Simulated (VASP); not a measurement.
## Sc2MnSe4 with PBEsol + U: from relaxation to properties

How well does PBEsol + U reproduce what experiment finds for Sc2MnSe4? The cell is relaxed first, and properties follow on it. The steps: relaxing cell and atoms (PBEsol + U), second relaxation, density, ELF and potential (PBEsol + U), bands along the symmetry lines (PBEsol + U), density of states (PBEsol + U), optical spectrum (PBEsol + U), volume scan with PBEsol + U and fit for PBEsol + U. The start is a computed cell from the Materials Project.

Program: VASP 6.6.1. Level of theory: PBEsol, DFT+U (Mn d 4 eV), spin-polarised from a ferromagnetic start; plane waves and PAW (Sc_sv, Mn_pv, Se). Results are calculated unless marked as measured.

The experiments to compare with:

“Magnetic order and exchange couplings in the frustrated diamond lattice antiferromagnet MnSc2Se4” (2022, arxiv:2204.00677) reports for MnSc2Se4, cubic spinel, by neutron powder diffraction (polycrystalline, solid-state synthesis from elements): lattice constant a (cubic lattice constant a) 11.0873 ± 0.0006 Å at 20 K; moment of Mn (maximal ordered Mn moment in amplitude modulated structure) 2.94 ± 0.02 μB at 1.7 K [Maximum amplitude of a modulated structure just below TN1, not the saturated ground-state …].

## 1. Set-up

Before any relaxation, the start is as follows. The structure is cubic, space group Fd-3m (No. 227). The conventional cell has a = 11.127 Å, b = 11.127 Å, c = 11.127 Å, α = 90.00°, β = 90.00°, γ = 90.00°. Sc has 6 Se at 2.71 Å nearest. Nearest to Mn lie 4 Se at 2.53 Å. Nearest to Se lie 1 Mn at 2.53 Å and 3 Sc at 2.71 Å. Farther neighbours and most contacts between anions are not listed.

Coordinates:

```cif
data_structure
_symmetry_space_group_name_H-M 'P 1'
_symmetry_Int_Tables_number 1
_cell_length_a 7.8678
_cell_length_b 7.8678
_cell_length_c 7.8678
_cell_angle_alpha 60.000
_cell_angle_beta 60.000
_cell_angle_gamma 60.000
_cell_volume 344.39
loop_
_atom_site_label
_atom_site_type_symbol
_atom_site_fract_x
_atom_site_fract_y
_atom_site_fract_z
_atom_site_occupancy
Sc1 Sc 0.12500 0.12500 0.12500 1
Sc2 Sc 0.62500 0.12500 0.12500 1
Sc3 Sc 0.12500 0.62500 0.12500 1
Sc4 Sc 0.12500 0.12500 0.62500 1
Mn5 Mn 0.50000 0.50000 0.50000 1
Mn6 Mn 0.75000 0.75000 0.75000 1
Se7 Se 0.36860 0.89419 0.36860 1
Se8 Se 0.88140 0.88140 0.35581 1
Se9 Se 0.35581 0.88140 0.88140 1
Se10 Se 0.88140 0.88140 0.88140 1
Se11 Se 0.89419 0.36860 0.36860 1
Se12 Se 0.36860 0.36860 0.36860 1
Se13 Se 0.36860 0.36860 0.89419 1
Se14 Se 0.88140 0.35581 0.88140 1
```

## 2. Relaxing cell and atoms (PBEsol + U)

The start need not lie at this functional's minimum. ISIF = 3 frees volume, shape and positions, and EDIFFG sets the threshold on forces and stress at which the search stops. PBEsol restores the gradient expansion of exchange and is tuned for the cells of solids. A Hubbard U penalises fractional filling of the localised shell, which semilocal functionals favour.

INCAR

```
SYSTEM = Sc2MnSe4
PREC = Accurate
ENCUT = 400
EDIFF = 1E-06
NELM = 100
ISMEAR = 0
SIGMA = 0.05
LREAL = .FALSE.
ALGO = Normal
GGA = PS
NBANDS = 85
ISPIN = 2
MAGMOM = 0 0 0 0 4 4 0 0 0 0 0 0 0 0
LDAU = .TRUE.
LDAUTYPE = 2
LDAUL = -1 2 -1
LDAUU = 0 4 0
LDAUJ = 0 0 0
LDAUPRINT = 1
LASPH = .TRUE.
LMAXMIX = 4
LORBIT = 11
LWAVE = .FALSE.
LCHARG = .FALSE.
KPAR = 8
IBRION = 2
NSW = 60
ISIF = 3
EDIFFG = -0.01
```

POSCAR

```
Sc2MnSe4
1.0
    0.0000000000      5.5634090067      5.5634090067
    5.5634090067      0.0000000000      5.5634090067
    5.5634090067      5.5634090067      0.0000000000
Sc Mn Se
4 2 8
Direct
    0.1250000000      0.1250000000      0.1250000000
    0.6250000000      0.1250000000      0.1250000000
    0.1250000000      0.6250000000      0.1250000000
    0.1250000000      0.1250000000      0.6250000000
    0.5000000000      0.5000000000      0.5000000000
    0.7500000000      0.7500000000      0.7500000000
    0.3686037200      0.8941888300      0.3686037200
    0.8813962800      0.8813962800      0.3558111700
    0.3558111700      0.8813962800      0.8813962800
    0.8813962800      0.8813962800      0.8813962800
    0.8941888300      0.3686037200      0.3686037200
    0.3686037200      0.3686037200      0.3686037200
    0.3686037200      0.3686037200      0.8941888300
    0.8813962800      0.3558111700      0.8813962800
```

KPOINTS

```
Automatic mesh
0
Gamma
4 4 4
0 0 0
```

Potentials, in the order of the species: Sc_sv, Mn_pv and Se (PBE family, release 64).

Command:

```sh
$ mpirun -np 8 vasp_std
```

Log:

```text
[banner, memory and clock lines left out]
running    8 mpi-ranks, on    1 nodes
 distrk:  each k-point on    1 cores,    8 groups
 distr:  one band on    1 cores,    1 groups

 POSCAR found type information on POSCAR ScMnSe
 POSCAR found :  3 types and      14 ions
|                                                                             |
|           W    W    AA    RRRRR   N    N  II  N    N   GGGG   !!!           |
|           W    W   A  A   R    R  NN   N  II  NN   N  G    G  !!!           |
|           W    W  A    A  R    R  N N  N  II  N N  N  G       !!!           |
|           W WW W  AAAAAA  RRRRR   N  N N  II  N  N N  G  GGG   !            |
|           WW  WW  A    A  R   R   N   NN  II  N   NN  G    G                |
|           W    W  A    A  R    R  N    N  II  N    N   GGGG   !!!           |
|                                                                             |
|     For optimal performance we recommend to set                             |
|       NCORE = 2 up to number-of-cores-per-socket                            |
|     NCORE specifies how many cores store one orbital (NPAR=cpu/NCORE).      |
|     This setting can greatly improve the performance of VASP for DFT.       |
|     The default, NCORE=1 might be grossly inefficient on modern             |
|     multi-core architectures or massively parallel machines. Do your        |
|     Unfortunately you need to use the default for GW and RPA                |
|     calculations (for HF NCORE is supported but not extensively tested      |
|     yet).                                                                   |
|                                                                             |

|                                                                             |
|               ----> ADVICE to this user running VASP <----                  |
|                                                                             |
|     You enforced a specific xc type in the INCAR file but a different       |
|     [... a line on the potential file left out ...]
|     I HOPE YOU KNOW WHAT YOU ARE DOING!                                     |
|                                                                             |

 LDA part: xc-table for (Slater+PW92), standard interpolation
 POSCAR, INCAR and KPOINTS ok, starting setup
 FFT: planning ... GRIDC
 FFT: planning ... GRID_SOFT
 FFT: planning ... GRID
 WAVECAR not read
 entering main loop
       N       E                     dE             d eps       ncg     rms          rms(c)
DAV:   1     0.147365230246E+04    0.14737E+04   -0.45722E+04  2976   0.110E+03
DAV:   2     0.102212011118E+03   -0.13714E+04   -0.13224E+04  2736   0.412E+02
DAV:   3    -0.864661112644E+02   -0.18868E+03   -0.17748E+03  4467   0.150E+02
DAV:   4    -0.997665595517E+02   -0.13300E+02   -0.13192E+02  4384   0.468E+01
DAV:   6    -0.915314629741E+02    0.84777E+01   -0.45920E+01  4179   0.366E+01    0.183E+01
DAV:   7    -0.920528432778E+02   -0.52138E+00   -0.67595E+00  4112   0.116E+01    0.108E+01
DAV:   8    -0.922187425859E+02   -0.16590E+00   -0.51635E-01  3899   0.303E+00    0.471E+00
DAV:   9    -0.921764921788E+02    0.42250E-01   -0.13101E-01  3528   0.133E+00    0.134E+00
DAV:  10    -0.921816765816E+02   -0.51844E-02   -0.28164E-02  4000   0.847E-01    0.399E-01
DAV:  11    -0.921820807881E+02   -0.40421E-03   -0.23088E-03  3824   0.248E-01    0.221E-01
DAV:  12    -0.921824900253E+02   -0.40924E-03   -0.11415E-03  3832   0.119E-01    0.112E-01
DAV:  13    -0.921826512668E+02   -0.16124E-03   -0.19137E-04  3832   0.557E-02    0.422E-02
DAV:  14    -0.921826848698E+02   -0.33603E-04   -0.34747E-05  3184   0.238E-02    0.256E-02
DAV:  15    -0.921827015211E+02   -0.16651E-04   -0.14665E-05  2912   0.138E-02    0.112E-02
DAV:  16    -0.921827040133E+02   -0.24922E-05   -0.18029E-06  2632   0.705E-03    0.373E-03
DAV:  17    -0.921827049368E+02   -0.92353E-06   -0.81385E-07  2096   0.451E-03
   1 F= -.92182705E+02 E0= -.92182705E+02  d E =-.921827E+02  mag=    10.0000
 curvature:   0.00 expect dE= 0.000E+00 dE for cont linesearch  0.000E+00
 trial: gam= 0.00000 g(F)=  0.317E-01 g(S)=  0.784E-01 ort = 0.000E+00 (trialstep = 0.100E+01)
 search vector abs. value=  0.110E+00
 bond charge predicted
       N       E                     dE             d eps       ncg     rms          rms(c)
DAV:   1    -0.929598545173E+02   -0.77715E+00   -0.19921E+01  3589   0.265E+01    0.775E+00
DAV:   2    -0.922729899923E+02    0.68686E+00   -0.20043E+00  3523   0.112E+01    0.558E+00
DAV:   3    -0.922516003887E+02    0.21390E-01   -0.20639E-01  3830   0.165E+00    0.158E+00
DAV:   4    -0.922205409273E+02    0.31059E-01   -0.56213E-02  3966   0.106E+00    0.806E-01
DAV:   5    -0.922147856880E+02    0.57552E-02   -0.20274E-02  3718   0.575E-01    0.488E-01
DAV:   6    -0.922147604040E+02    0.25284E-04   -0.14054E-03  3987   0.196E-01    0.246E-01
DAV:   7    -0.922148300859E+02   -0.69682E-04   -0.20239E-04  3531   0.627E-02    0.543E-02
DAV:   8    -0.922148369283E+02   -0.68424E-05   -0.22532E-05  4136   0.258E-02    0.206E-02
DAV:   9    -0.922148326586E+02    0.42697E-05   -0.82147E-06  3459   0.108E-02    0.101E-02
DAV:  10    -0.922148319921E+02    0.66648E-06   -0.71652E-07  1947   0.474E-03
   2 F= -.92214832E+02 E0= -.92214832E+02  d E =-.321271E-01  mag=    10.0000
[...]
3 F= -.92221876E+02 E0= -.92221876E+02  d E =-.391706E-01  mag=    10.0000
[...]
4 F= -.92225282E+02 E0= -.92225282E+02  d E =-.340692E-02  mag=    10.0000
 trial-energy change:   -0.003407  1 .order   -0.003428   -0.004828   -0.002027
 step:   1.6806(harm=  1.6221)  dis= 0.00517  next Energy=   -92.226069 (dE=-0.419E-02)
 bond charge predicted
       N       E                     dE             d eps       ncg     rms          rms(c)
DAV:   1    -0.922290981026E+02   -0.38151E-02   -0.19056E-01  3576   0.197E+00    0.532E-01
DAV:   2    -0.922262950999E+02    0.28030E-02   -0.16586E-02  3815   0.806E-01    0.400E-01
DAV:   3    -0.922261955850E+02    0.99515E-04   -0.87242E-04  3728   0.121E-01    0.136E-01
DAV:   4    -0.922260430958E+02    0.15249E-03   -0.31828E-04  3776   0.572E-02    0.765E-02
DAV:   5    -0.922260076622E+02    0.35434E-04   -0.13210E-04  3870   0.449E-02    0.410E-02
DAV:   6    -0.922260064570E+02    0.12053E-05   -0.90878E-06  3401   0.138E-02    0.166E-02
DAV:   7    -0.922260059474E+02    0.50960E-06   -0.16648E-06  2196   0.594E-03
   5 F= -.92226006E+02 E0= -.92226006E+02  d E =-.413042E-02  mag=    10.0000
 curvature:  -0.84 expect dE=-0.525E-05 dE for cont linesearch -0.375E-05
 trial: gam= 0.00000 g(F)=  0.597E-05 g(S)=  0.271E-06 ort =-0.155E-03 (trialstep = 0.109E+01)
 search vector abs. value=  0.624E-05
 reached required accuracy - stopping structural energy minimisation
```

Run time: 3.1 min. Hardware: 8 MPI ranks of Intel Xeon 6975P-C (Granite Rapids), shared host; peak memory 5.4 GiB.

Lines that name or quote the potential files are left out of all logs, and their timing lines are given in words.

[end of part 1 of 10]

[Lines on the potential files, build, host, timing and source positions are cut from VASP's logs without a mark.]

[Logs are printed without paths, hosts, clocks, repeated set-up lines and the standing remarks that a program may print on its own settings, such as how far it seeks lower states.]

[Hosts, paths, dates, database ids (printed as entryN), source tags and the programs' standing remarks are cut or masked in the printed files.]

[A measured line is paired with the nearest computed mode of its activity, which favours agreement.]

[In band tables of VASP the shares of atoms and orbitals are scaled to a sum of 1 inside the atoms' spheres.]
